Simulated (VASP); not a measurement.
# ZnPt (Cmmm) in VASP: single point with PBEsol

Aim: the single point of ZnPt with PBEsol.

Everything below comes from runs of VASP 6.6.1. Logs are shortened: lines on timing, memory, paths and dates and some standing lists are left out, and cuts for length are marked.

## 1. The cell of the first run

It takes space group Cmmm (No. 65, orthorhombic). The conventional cell has a = 4.045 Å, b = 4.055 Å, c = 3.510 Å, α = 90.00°, β = 90.00°, γ = 90.00°. Within 3.6 Å of Zn (site symmetry mmm) lie 8 Pt at 2.68 Å and 6 Zn at 2.86 to 3.51 Å. Within 3.6 Å of Pt (site symmetry mmm) lie 8 Zn at 2.68 Å and 6 Pt at 2.86 to 3.51 Å.

## 2. Single point, PBEsol (strain +0.0025 x Voigt [0, 0, 0, 0, 0, 1])

Contents of INCAR:

```
PREC = Accurate ; ENCUT = 520
EDIFF = 1E-7 ; ISMEAR = 0
SIGMA = 0.15 ; LREAL = F
LASPH = T ; NELM = 100
ALGO = Fast ; ISIF = 2
LWAVE = F ; LCHARG = F
GGA = PS ; NBANDS = 18
```

Contents of KPOINTS:

```
Automatic mesh
0
Gamma
  16 16 14
```

Contents of POSCAR:

```
ZnPt
1.0
    2.8640000000      0.0035800000      0.0000000000
    0.0035800000      2.8640000000      0.0000000000
    0.0000000000      0.0000000000      3.5100000000
Zn Pt
1 1
Direct
    0.5000000000      0.5000000000      0.5000000000
    0.0000000000      0.0000000000      0.0000000000
```

Potentials or basis: VASP PAW PBE potentials, release 64 (Zn, Pt).

On the command line:

```
cat potpaw_PBE.64/Zn/POTCAR potpaw_PBE.64/Pt/POTCAR > POTCAR
mpirun -np 1 vasp_std > vasp.out
```

OUTCAR:

```text
PREC = Accurate
   ENCUT = 520
   EDIFF = 1E-7
   ISMEAR = 0
   LREAL = F
   LASPH = T
   NELM = 100
   ISIF = 2
   GGA = PS

 ion  position               nearest neighbor table
   1  0.500  0.500  0.500-   2 2.68   2 2.68   2 2.68   2 2.68   2 2.68   2 2.68   2 2.68   2 2.68

   2  0.000  0.000  0.000-   1 2.68   1 2.68   1 2.68   1 2.68   1 2.68   1 2.68   1 2.68   1 2.68

  LATTYP: Found a base centered orthorhombic cell.
 ALAT       =     4.0452447581
 B/A-ratio  =     1.0025031289
 C/A-ratio  =     0.8676854455

  Lattice vectors:

 A1 = (  -0.0035800000,  -2.8640000000,   0.0000000000)
 A2 = (   2.8640000000,   0.0035800000,   0.0000000000)
 A3 = (   0.0000000000,   0.0000000000,   3.5100000000)

Analysis of symmetry for initial positions (statically):
=====================================================================
 Subroutine PRICEL returns:
 Original cell was already a primitive cell.

 Routine SETGRP: Setting up the symmetry group for a
 base centered orthorhombic supercell.

 Subroutine GETGRP returns: Found  8 space group operations
 (whereof  8 operations were pure point group operations)
 out of a pool of  8 trial point group operations.

The static configuration has the point symmetry D_2h.

Analysis of symmetry for dynamics (positions and initial velocities):
=====================================================================
 Subroutine PRICEL returns:
 Original cell was already a primitive cell.

 Routine SETGRP: Setting up the symmetry group for a
 base centered orthorhombic supercell.

 Subroutine GETGRP returns: Found  8 space group operations
 (whereof  8 operations were pure point group operations)
 out of a pool of  8 trial point group operations.

The dynamic configuration has the point symmetry D_2h.

 Subroutine INISYM returns: Found  8 space group operations
 (whereof  8 operations are pure point group operations),
 and found     1 'primitive' translations

----------------------------------------------------------------------------------------

                                     Primitive cell

  volume of cell :      28.7907

  direct lattice vectors                    reciprocal lattice vectors
     2.864000000  0.003580000  0.000000000     0.349162557 -0.000436453  0.000000000
     0.003580000  2.864000000  0.000000000    -0.000436453  0.349162557  0.000000000
     0.000000000  0.000000000  3.510000000     0.000000000  0.000000000  0.284900285

  length of vectors
     2.864002237  2.864002237  3.510000000     0.349162830  0.349162830  0.284900285

  position of ions in fractional coordinates (direct lattice)
     0.500000000  0.500000000  0.500000000
     0.000000000  0.000000000  0.000000000

  ion indices of the primitive-cell ions
   primitive index   ion index
                 1           1
                 2           2

----------------------------------------------------------------------------------------

 KPOINTS: Automatic mesh

Automatic generation of k-mesh.
 Grid dimensions read from file:
 generate k-points for:   16   16   14

 Generating k-lattice:

  Cartesian coordinates                     Fractional coordinates (reciprocal lattice)
     0.021822660 -0.000027278  0.000000000     0.062500000  0.000000000  0.000000000
    -0.000027278  0.021822660  0.000000000     0.000000000  0.062500000  0.000000000
     0.000000000  0.000000000  0.020350020     0.000000000  0.000000000  0.071428571

  Length of vectors
     0.021822677  0.021822677  0.020350020

  Shift w.r.t. Gamma in fractional coordinates (k-lattice)
     0.000000000  0.000000000  0.000000000

 Subroutine IBZKPT returns following result:
 ===========================================

 Found    584 irreducible k-points:

 Following reciprocal coordinates:
            Coordinates               Weight
  0.000000  0.000000  0.000000      1.000000
  0.062500 -0.000000  0.000000      4.000000
  0.125000 -0.000000  0.000000      4.000000
  0.187500 -0.000000  0.000000      4.000000
  0.250000 -0.000000  0.000000      4.000000
  0.312500  0.000000  0.000000      4.000000
[... 16 lines left out ...]
 -0.125000  0.062500  0.000000      4.000000
 -0.062500  0.062500  0.000000      2.000000
 [... further k-points ...]
   k-points           NKPTS =    584   k-points in BZ     NKDIM =    584   number of bands    NBANDS=     18
   number of dos      NEDOS =    301   number of ions     NIONS =      2
   total plane-waves  NPLWV =  16128
   dimension x,y,z NGX =    24 NGY =   24 NGZ =   28
   dimension x,y,z NGXF=    48 NGYF=   48 NGZF=   56
   ions per type =               1   1
   NGX,Y,Z   is equivalent  to a cutoff of  13.93, 13.93, 13.26 a.u.
   NGXF,Y,Z  is equivalent  to a cutoff of  27.86, 27.86, 26.52 a.u.
 SYSTEM =  unknown system
   PREC   = accura    normal or accurate (medium, high low for compatibility)
   ISTART =      0    job   : 0-new  1-cont  2-samecut
   ICHARG =      2    charge: 1-file 2-atom 10-const
   ISPIN  =      1    spin polarized calculation?
   LNONCOLLINEAR =      F non collinear calculations
   LSORBIT =      F    spin-orbit coupling
   LASPH  =      T    aspherical Exc in radial PAW
   ENCUT  =  520.0 eV  38.22 Ry    6.18 a.u.   5.33  5.33  6.53*2*pi/ulx,y,z
   NELM   =    100;   NELMIN=  2; NELMDL= -5     # of ELM steps
   EDIFF  = 0.1E-06   stopping-criterion for ELM
   LREAL  =      F    real-space projection
   EDIFFG = 0.1E-05   stopping-criterion for IOM
   NSW    =      0    number of steps for IOM
   IBRION =     -1    ionic relax: 0-MD 1-quasi-New 2-CG
   NFREE  =      0    steps in history (QN), initial steepest desc. (CG)
   ISIF   =      2    stress and relaxation
   ISYM   =      2    0-nonsym 1-usesym 2-fastsym
   POTIM  = 0.5000    time-step for ionic-motion
   TEBEG  =    0.0;   TEEND  =   0.0 temperature during run
   PSTRESS=    0.0 pullay stress
   NELECT =      22.0000    total number of electrons
   NUPDOWN=      -1.0000    fix difference up-down
   EMIN   =  10.00;   EMAX   =-10.00  energy-range for DOS
   EFERMI =   0.00;   METHOD = LEGACY
   ISMEAR =     0;   SIGMA  =   0.15  broadening in eV -4-tet -1-fermi 0-gaus
   EFERMI_NEDOS =   21; number of points for ismear=-14 and -15
   IALGO  =     68    algorithm
   IMIX   =      4    mixing-type and parameters
     AMIX     =   0.40;   BMIX     =  1.00
     AMIX_MAG =   1.60;   BMIX_MAG =  1.00
  volume/ion in A,a.u.               =      14.40        97.14
  Fermi-wavevector in a.u.,A,eV,Ry     =   1.496689  2.828332 30.478111  2.240078
  Thomas-Fermi vector in A             =   2.608673
   LORBIT       =      0    0 simple, 1 ext, 2 COOP (PROOUT), +10 PAW based schemes
   GGA     = PS    functional components
   LHFCALC =     F    Hartree Fock is set to
   AEXX    =    0.0000 exact exchange contribution
   IVDW    =     0    specifies the selected vdW correction
   LEPSILON=     F    determine dielectric tensor
   LRPA    =     F    only Hartree local field effects (RPA)
 non-spin polarized calculation
 RMM-DIIS sequential band-by-band and
 Gauss-broadening in eV      SIGMA  =   0.15
  energy-cutoff  :      520.00
  volume of cell :       28.79
 maximum number of plane-waves:       797
 NGX is ok and might be reduce to    24
   NGX = 11   NGY = 11   NGZ = 13

 number of electron      22.0000007 magnetization

 Free energy of the ion-electron system (eV)
  ---------------------------------------------------
  ext. energy  EPLUGINS =         0.00000000
  ---------------------------------------------------
  free energy    TOTEN  =        -9.66551602 eV

  energy without entropy =       -9.66089386  energy(sigma->0) =       -9.66320494

 E-fermi :   7.1939     XC(G=0): -12.9712

 val. band max:        7.1763911631   @ k =  -0.4375   0.4375   0.1429
 cond. band min:       7.2471417636   @ k =   0.2500   0.2500   0.5000
 fundamental gap:      0.0707506004
 Fermi energy:         7.1939402106

 k-point     1 :       0.0000    0.0000    0.0000
  band No.  band energies     occupation
      1      -3.1933      2.00000
      2      -0.4734      2.00000
      3      -0.4212      2.00000
      4       0.3272      2.00000
      5       0.3345      2.00000
      6       0.5602      2.00000
[... 10 lines left out ...]
     17      22.7324      0.00000
     18      24.6400      0.00000

 k-point     2 :       0.0625   -0.0000    0.0000
  band No.  band energies     occupation
      1      -3.1071      2.00000
      2      -0.4480      2.00000
      3      -0.3987      2.00000
      4       0.3221      2.00000
      5       0.3386      2.00000
      6       0.5524      2.00000
[... 10 lines left out ...]
     17      23.2648      0.00000
     18      24.6914      0.00000

 k-point     3 :       0.1250   -0.0000    0.0000
  band No.  band energies     occupation
      1      -2.8521      2.00000
      2      -0.3872      2.00000
      3      -0.3238      2.00000
      4       0.3002      2.00000
      5       0.3579      2.00000
      6       0.5303      2.00000
[... 10 lines left out ...]
     17      24.7422      0.00000
     18      24.8962      0.00000

 k-point     4 :       0.1875   -0.0000    0.0000
  band No.  band energies     occupation
      1      -2.4403      2.00000
      2      -0.3095      2.00000
      3      -0.1996      2.00000
      4       0.2676      2.00000
      5       0.3877      2.00000
      6       0.4976      2.00000
[... 375 lines left out ...]
      4       0.2519      2.00000
      5       0.3894      2.00000
      6       0.4904      2.00000
[... 10 lines left out ...]
     17      24.5254      0.00000
     18      26.5416      0.00000

 k-point    23 :      -0.1250    0.0625    0.0000
  band No.  band energies     occupation
      1      -2.7667      2.00000
      2      -0.3589      2.00000
      3      -0.3078      2.00000
      4       0.2868      2.00000
      5       0.3647      2.00000
      6       0.5225      2.00000
[... 10 lines left out ...]
     17      24.7583      0.00000
     18      24.8384      0.00000

 k-point    24 :      -0.0625    0.0625    0.0000
  band No.  band energies     occupation
      1      -3.0207      2.00000
      2      -0.4213      2.00000
      3      -0.3783      2.00000
      4       0.3134      2.00000
      5       0.3450      2.00000
      6       0.5446      2.00000
[... 10 lines left out ...]
     17      23.3208      0.00000
     18      24.7533      0.00000

 [... further k-points ...]

------------------------ aborting loop because EDIFF is reached ----------------------------------------

  FORCE on cell =-STRESS in cart. coord.  units (eV):
  Direction    XX          YY          ZZ          XY          YZ          ZX
  --------------------------------------------------------------------------------------
  -------------------------------------------------------------------------------------
  Total       -0.9972999     -0.9972999     -0.9568938     -0.0251296      0.0000000      0.0000000
  in kB      -55.4988388    -55.4988388    -53.2502754     -1.3984394      0.0000000      0.0000000
  external PRESSURE =     -54.7493177 kB  Pullay stress =       0.0000000 kB

 VOLUME and BASIS-vectors are now :
 -----------------------------------------------------------------------------
  energy-cutoff  :      520.00
  volume of cell :       28.79
      direct lattice vectors                 reciprocal lattice vectors
     2.864000000  0.003580000  0.000000000     0.349162557 -0.000436453  0.000000000
     0.003580000  2.864000000  0.000000000    -0.000436453  0.349162557  0.000000000
     0.000000000  0.000000000  3.510000000     0.000000000  0.000000000  0.284900285

 POSITION                                       TOTAL-FORCE (eV/Angst)
 -----------------------------------------------------------------------------------
      1.43379      1.43379      1.75500         0.000000      0.000000      0.000000
      0.00000      0.00000      0.00000        -0.000000      0.000000      0.000000
 -----------------------------------------------------------------------------------
    total drift:                                0.000000      0.000000     -0.000000

  FREE ENERGIE OF THE ION-ELECTRON SYSTEM (eV)
  ---------------------------------------------------
  free  energy   TOTEN  =        -9.6655160199 eV

  energy  without entropy=       -9.6608938609  energy(sigma->0) =       -9.66320494
```

Wall time 3.2 min (1 thread of Intel Xeon Platinum 8259CL at 2.50GHz (Skylake/Cascade Lake), shared host); peak memory 0.41 GiB.

Results:

| Property | Result |
| --- | --- |
| Free energy | -9.6655 eV |
| Pressure | -5.5 GPa |
| Band gap on the k mesh | zero (bands 11 and 12 overlap by 4.70 eV) |

Caveat: the cell differs from its parent crystal (strain +0.0025 x Voigt [0, 0, 0, 0, 0, 1]); the cell stands under tension; the PAW data sets were made with another functional, which shifts forces and pressure a little; spin-orbit coupling is left out, which moves the levels of the heavy elements.

The gap in the log of VASP goes by the Fermi energy; the results here count the filled bands.